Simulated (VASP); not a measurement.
# K2AlH2OF5 (P2_1/m) in VASP: electric field gradients with r2SCAN

Aim: the electric field gradients of K2AlH2OF5 with r2SCAN.

All numbers are computed with VASP 6.6.1; they aren't measurements. Logs are shortened: lines on timing, memory, paths and dates and some standing lists are left out, and cuts for length are marked.

### Step 1. The crystal as given

It takes space group P2_1/m (No. 11, monoclinic). The conventional cell has a = 6.133 Å, b = 7.475 Å, c = 6.142 Å, α = 90.00°, β = 97.17°, γ = 90.00°. Around K (site symmetry m) lie 6 F at 2.67 to 3.01 Å and 1 O at 2.82 Å. Around K (site symmetry m) lie 6 F at 2.67 to 3.02 Å and 1 O at 2.82 Å. Al (site symmetry -1) has 6 F at 1.80 to 1.87 Å as nearest neighbours. H (site symmetry 1) has 1 O at 0.98 Å as nearest neighbours. O (site symmetry m) has 2 H at 0.98 Å as nearest neighbours. F (site symmetry m) is surrounded by 2 Al at 1.87 Å. F (site symmetry 1) is surrounded by 1 Al at 1.80 Å. F (site symmetry 1) has 1 H at 1.73 Å and 1 Al at 1.81 Å as nearest neighbours.

The cell comes from a database or a generator and needn't be the stable form of this composition.

### Step 2. Electric field gradients, r2SCAN

Input file POSCAR:

```
K2AlH2OF5
1.0
    6.1330000000      0.0000000000      0.0000000000
    0.0000000000      7.4750000000      0.0000000000
   -0.7666060302      0.0000000000      6.0939707248
K Al H O F
4 2 4 2 10
Direct
    0.0801789123      0.2500000000      0.5005131579
    0.9198210877      0.7500000000      0.4994868421
    0.5027145092      0.2500000000      0.0789617169
    0.4972854908      0.7500000000      0.9210382831
    0.0000000000      0.0000000000      0.0000000000
    0.0000000000      0.5000000000      0.0000000000
    0.3827900560      0.6465090826      0.3834064597
    0.6172099440      0.1465090826      0.6165935403
    0.6172099440      0.3534909174      0.6165935403
    0.3827900560      0.8534909174      0.3834064597
    0.5431007837      0.2500000000      0.5409713181
    0.4568992163      0.7500000000      0.4590286819
   -0.0057364854      0.2500000000     -0.0047156452
    1.0057364854      0.7500000000      1.0047156452
    0.8057656200      0.9996295199      0.1961975361
    0.1942343800      0.4996295199      0.8038024639
    0.1942343800      0.0003704801      0.8038024639
    0.8057656200      0.5003704801      0.1961975361
    0.2244292195      1.0063324700      0.2219471684
    0.7755707805      0.5063324700      0.7780528316
    0.7755707805     -0.0063324700      0.7780528316
    0.2244292195      0.4936675300      0.2219471684
```

Input file INCAR.step1:

```
SYSTEM = K2AlH2OF5
PREC     = Accurate       ! precision mode
ENCUT    = 520            ! plane-wave cutoff, eV
ISMEAR   = -1             ! smearing method
SIGMA    = 0.02           ! smearing width, eV
LREAL    = Auto         
LASPH    = .TRUE.         ! aspherical terms in the spheres
NELM     = 100            ! most SCF steps
NBANDS   = 81             ! bands
GGA      = PE             ! functional
ALGO     = Normal         ! electronic algorithm
EDIFF    = 1E-4           ! SCF threshold, eV
LWAVE    = .TRUE.         ! write WAVECAR
LCHARG   = .FALSE.        ! write CHGCAR
```

Input file INCAR.step2:

```
SYSTEM = K2AlH2OF5
PREC     = Accurate       ! precision mode
ENCUT    = 520            ! plane-wave cutoff, eV
EDIFF    = 1E-8           ! SCF threshold, eV
ISMEAR   = -1             ! smearing method
SIGMA    = 0.02           ! smearing width, eV
LREAL    = Auto         
LASPH    = .TRUE.         ! aspherical terms in the spheres
NELM     = 100            ! most SCF steps
ALGO     = Normal         ! electronic algorithm
ISIF     = 2              ! what is computed and relaxed
LWAVE    = .FALSE.        ! write WAVECAR
LCHARG   = .FALSE.        ! write CHGCAR
METAGGA  = R2SCAN         ! meta-GGA
LMIXTAU  = .TRUE.       
LEFG     = .TRUE.       
NBANDS   = 81             ! bands
ISTART   = 1
```

Input file KPOINTS:

```
Automatic mesh
0
G
  4 3 4
  0 0 0
```

Potentials or basis: VASP PAW PBE potentials, release 64 (K_sv, Al, H, O, F).

Launch:

```sh
cat potpaw_PBE.64/K_sv/POTCAR potpaw_PBE.64/Al/POTCAR potpaw_PBE.64/H/POTCAR potpaw_PBE.64/O/POTCAR potpaw_PBE.64/F/POTCAR > POTCAR
cp INCAR.step1 INCAR
mpirun -np 1 vasp_std > vasp.out
cp INCAR.step2 INCAR
mpirun -np 1 vasp_std > vasp.out
```

OUTCAR:

```text
SYSTEM = K2AlH2OF5
   PREC = Accurate
   ENCUT = 520
   EDIFF = 1E-8
   ISMEAR = -1
   LREAL = Auto
   LASPH = .TRUE.
   NELM = 100
   ISIF = 2
   METAGGA = R2SCAN
   ISTART = 1

 ion  position               nearest neighbor table
   1  0.080  0.250  0.501-  16 2.67  17 2.67  19 2.72  22 2.72  11 2.82   5 3.58   6 3.58
   2  0.920  0.750  0.499-  15 2.67  18 2.67  20 2.72  21 2.72  12 2.82   6 3.58   5 3.58
   3  0.503  0.250  0.079-  15 2.67  18 2.67  19 2.72  22 2.72  11 2.82   5 3.59   6 3.59
   4  0.497  0.750  0.921-  16 2.67  17 2.67  20 2.72  21 2.72  12 2.82   6 3.59   5 3.59
   5  0.000  0.000  0.000-  15 1.80  17 1.80  19 1.81  21 1.81  13 1.87  14 1.87   1 3.58   2 3.58
                             3 3.59   4 3.59
   6  0.000  0.500  0.000-  16 1.80  18 1.80  20 1.81  22 1.81  13 1.87  14 1.87   1 3.58   2 3.58
                             3 3.59   4 3.59
   7  0.383  0.647  0.383-  12 0.98
   8  0.617  0.147  0.617-  11 0.98
   9  0.617  0.353  0.617-  11 0.98
  10  0.383  0.853  0.383-  12 0.98
  11  0.543  0.250  0.541-   8 0.98   9 0.98   3 2.82   1 2.82
  12  0.457  0.750  0.459-   7 0.98  10 0.98   4 2.82   2 2.82
  13  0.994  0.250  0.995-   5 1.87   6 1.87
  14  0.006  0.750  0.005-   5 1.87   6 1.87
  15  0.806  1.000  0.196-   5 1.80   2 2.67   3 2.67
  16  0.194  0.500  0.804-   6 1.80   1 2.67   4 2.67
  17  0.194  0.000  0.804-   5 1.80   1 2.67   4 2.67
  18  0.806  0.500  0.196-   6 1.80   2 2.67   3 2.67
  19  0.224  0.006  0.222-   5 1.81   3 2.72   1 2.72
  20  0.776  0.506  0.778-   6 1.81   4 2.72   2 2.72
  21  0.776  0.994  0.778-   5 1.81   4 2.72   2 2.72
  22  0.224  0.494  0.222-   6 1.81   3 2.72   1 2.72

  LATTYP: Found a simple monoclinic cell.
 ALAT       =     6.1330000000
 B/A-ratio  =     1.2188162400
 C/A-ratio  =     1.0014674711
 COS(beta)  =    -0.1248137464

  Lattice vectors:

 A1 = (   6.1330000000,   0.0000000000,   0.0000000000)
 A2 = (   0.0000000000,   7.4750000000,   0.0000000000)
 A3 = (  -0.7666060302,   0.0000000000,   6.0939707248)

Analysis of symmetry for initial positions (statically):
=====================================================================
 Subroutine PRICEL returns:
[... 1797 lines left out ...]
------------------------ aborting loop because EDIFF is reached ----------------------------------------

  FORCE on cell =-STRESS in cart. coord.  units (eV):
  Direction    XX          YY          ZZ          XY          YZ          ZX
  --------------------------------------------------------------------------------------
  -------------------------------------------------------------------------------------
  Total       -3.5677426     -2.0580482     -3.7808173      0.0000000      0.0000000     -0.7728105
  in kB      -20.4606567    -11.8027062    -21.6826196      0.0000000      0.0000000     -4.4319929
  external PRESSURE =     -17.9819942 kB  Pullay stress =       0.0000000 kB

 VOLUME and BASIS-vectors are now :
 -----------------------------------------------------------------------------
  energy-cutoff  :      520.00
  volume of cell :      279.37
      direct lattice vectors                 reciprocal lattice vectors
     6.133000000  0.000000000  0.000000000     0.163052340  0.000000000  0.020511570
     0.000000000  7.475000000  0.000000000     0.000000000  0.133779264  0.000000000
    -0.766606030  0.000000000  6.093970725     0.000000000  0.000000000  0.164096620

 POSITION                                       TOTAL-FORCE (eV/Angst)
 -----------------------------------------------------------------------------------
      0.10804      1.86875      3.05011        -0.013462     -0.000000     -0.006933
      5.25835      5.60625      3.04386         0.013462     -0.000000      0.006933
      3.02262      1.86875      0.48119        -0.008049     -0.000000     -0.009932
      2.34378      5.60625      5.61278         0.008049     -0.000000      0.009932
      0.00000      0.00000      0.00000         0.000000     -0.000000      0.000000
      0.00000      3.73750      0.00000         0.000000     -0.000000      0.000000
[... 14 lines left out ...]
      4.16012      7.42766      4.74143         0.194801      0.006275      0.223439
      1.20628      3.69016      1.35254        -0.194801      0.006275     -0.223439
 -----------------------------------------------------------------------------------
    total drift:                                0.000000      0.000000      0.000000

  FREE ENERGIE OF THE ION-ELECTRON SYSTEM (eV)
  ---------------------------------------------------
  free  energy   TOTEN  =      -157.0240882035 eV

  energy  without entropy=     -157.0240882034  energy(sigma->0) =     -157.02408820

 Electric field gradients (V/A^2)
---------------------------------------------------------------------
 ion       V_xx      V_yy      V_zz      V_xy      V_xz      V_yz
---------------------------------------------------------------------
   1       4.769    -1.860    -2.908    -0.000    -3.407    -0.000
   2       4.769    -1.860    -2.908    -0.000    -3.407    -0.000
   3      -1.856    -1.936     3.793    -0.000    -3.801     0.000
   4      -1.856    -1.936     3.793     0.000    -3.801    -0.000
   5     -13.211    25.315   -12.104    -0.630     4.634    -0.645
   6     -13.211    25.315   -12.104     0.630     4.634     0.645
[... 14 lines left out ...]
  21       6.553   -25.073    18.520    -6.081    50.651    -6.859
  22       6.553   -25.073    18.520     6.081    50.651     6.859
---------------------------------------------------------------------

 Electric field gradients after diagonalization (V/A^2)
 (convention: |V_zz| > |V_xx| > |V_yy|)
----------------------------------------------------------------------
 ion       V_xx      V_yy      V_zz     asymmetry (V_yy - V_xx)/ V_zz
----------------------------------------------------------------------
   1      -4.202    -1.860     6.063       0.386
   2      -4.202    -1.860     6.063       0.386
   3      -3.768    -1.936     5.704       0.321
   4      -3.768    -1.936     5.704       0.321
   5     -17.324    -8.015    25.339       0.367
   6     -17.324    -8.015    25.339       0.367
[... 14 lines left out ...]
  21     -38.467   -26.011    64.478       0.193
  22     -38.467   -26.011    64.478       0.193
----------------------------------------------------------------------

           NMR quadrupolar parameters

 Cq : quadrupolar parameter    Cq=e*Q*V_zz/h
 eta: asymmetry parameters     (V_yy - V_xx)/ V_zz
 Q  : nuclear electric quadrupole moment in mb (millibarn)
----------------------------------------------------------------------
 ion       Cq(MHz)       eta       Q (mb)
----------------------------------------------------------------------
   1       0.015       0.386       1.000
   2       0.015       0.386       1.000
   3       0.014       0.321       1.000
   4       0.014       0.321       1.000
   5       0.061       0.367       1.000
   6       0.061       0.367       1.000
[... 14 lines left out ...]
  21       0.156       0.193       1.000
  22       0.156       0.193       1.000
----------------------------------------------------------------------
```

OUTCAR.step1:

```text
SYSTEM = K2AlH2OF5
   PREC = Accurate
   ENCUT = 520
   ISMEAR = -1
   LREAL = Auto
   LASPH = .TRUE.
   NELM = 100
[... 1867 lines left out ...]
      0.00000      3.73750      0.00000        -0.000000     -0.000000     -0.000000
[... 14 lines left out ...]
      4.16012      7.42766      4.74143        -0.020264      0.013463     -0.018778
      1.20628      3.69016      1.35254         0.020264      0.013463      0.018778
 -----------------------------------------------------------------------------------
    total drift:                                0.000000      0.000000      0.000000

  FREE ENERGIE OF THE ION-ELECTRON SYSTEM (eV)
  ---------------------------------------------------
  free  energy   TOTEN  =      -111.2774021098 eV

  energy  without entropy=     -111.2774021098  energy(sigma->0) =     -111.27740211
```

OSZICAR.step1:

```text
N       E                     dE             d eps       ncg     rms          rms(c)
DAV:   1     0.106085806972E+04    0.10609E+04   -0.68279E+04  3240   0.151E+03
DAV:   2    -0.411262343443E+02   -0.11020E+04   -0.10712E+04  3828   0.412E+02
DAV:   3    -0.118686700795E+03   -0.77560E+02   -0.77221E+02  4160   0.109E+02
DAV:   4    -0.121017960697E+03   -0.23313E+01   -0.23255E+01  4928   0.170E+01
DAV:   5    -0.121112789028E+03   -0.94828E-01   -0.94801E-01  4488   0.282E+00    0.194E+01
DAV:   6    -0.111316995757E+03    0.97958E+01   -0.39849E+01  3864   0.228E+01    0.789E+00
DAV:   7    -0.111288139097E+03    0.28857E-01   -0.16129E+00  4232   0.431E+00    0.514E+00
DAV:   8    -0.111280013064E+03    0.81260E-02   -0.49192E-01  3967   0.342E+00    0.101E+00
DAV:   9    -0.111271562528E+03    0.84505E-02   -0.96115E-02  4080   0.137E+00    0.379E-01
DAV:  10    -0.111277073459E+03   -0.55109E-02   -0.37237E-02  3976   0.801E-01    0.269E-01
DAV:  11    -0.111276723984E+03    0.34948E-03   -0.43310E-03  4000   0.333E-01    0.139E-01
DAV:  12    -0.111277481987E+03   -0.75800E-03   -0.27250E-03  3712   0.258E-01    0.704E-02
DAV:  13    -0.111277402110E+03    0.79878E-04   -0.43107E-04  3560   0.117E-01
   1 F= -.11127740E+03 E0= -.11127740E+03  d E =-.219198E-11
```

Run time: 39 min. Hardware: 1 thread of Intel Xeon Platinum 8375C at 2.90GHz (Ice Lake), shared host; peak memory 0.56 GiB.

What came out:

| Property | Result |
| --- | --- |
| Free energy | -157.0241 eV |
| Pressure | -1.8 GPa |
| Largest force | 0.443 eV/Å |
| Band gap on the k mesh | 6.86 eV, direct |

Forces in eV/Å, atoms in the order of the input:
```
K   -0.013  0.000 -0.007
K    0.013  0.000  0.007
K   -0.008  0.000 -0.010
K    0.008  0.000  0.010
Al   0.000  0.000  0.000
Al   0.000  0.000  0.000
H    0.148  0.188  0.173
H   -0.148  0.188 -0.173
H   -0.148 -0.188 -0.173
H    0.148 -0.188  0.173
O    0.284  0.000  0.340
O   -0.284  0.000 -0.340
F    0.012  0.000  0.013
F   -0.012  0.000 -0.013
F    0.211 -0.001 -0.188
F   -0.211 -0.001  0.188
F   -0.211  0.001  0.188
F    0.211  0.001 -0.188
F   -0.195 -0.006 -0.223
F    0.195 -0.006  0.223
F    0.195  0.006  0.223
F   -0.195  0.006 -0.223
```

Electric field gradients, principal values (V/Å²):
```csv
atom,Vxx,Vyy,Vzz
1 K,-1.860,-4.202,6.063
2 K,-1.860,-4.202,6.063
3 K,-1.936,-3.768,5.704
4 K,-1.936,-3.768,5.704
5 Al,-8.015,-17.324,25.339
6 Al,-8.015,-17.324,25.339
7 H,-15.249,-19.279,34.528
8 H,-15.249,-19.279,34.528
9 H,-15.249,-19.279,34.528
10 H,-15.249,-19.279,34.528
11 O,10.116,123.264,-133.380
12 O,10.116,123.264,-133.380
13 F,-51.687,-54.391,106.078
14 F,-51.687,-54.391,106.078
15 F,-26.050,-32.318,58.368
16 F,-26.050,-32.318,58.368
17 F,-26.050,-32.318,58.368
18 F,-26.050,-32.318,58.368
19 F,-26.011,-38.467,64.478
20 F,-26.011,-38.467,64.478
21 F,-26.011,-38.467,64.478
22 F,-26.011,-38.467,64.478
```

Caveat: the PAW data sets were made with another functional, which shifts forces and pressure a little; an odd mesh through Γ misses points on the zone boundary, where band edges often lie. r2SCAN opens gaps a little over a GGA but as a rule still falls short of measured ones.
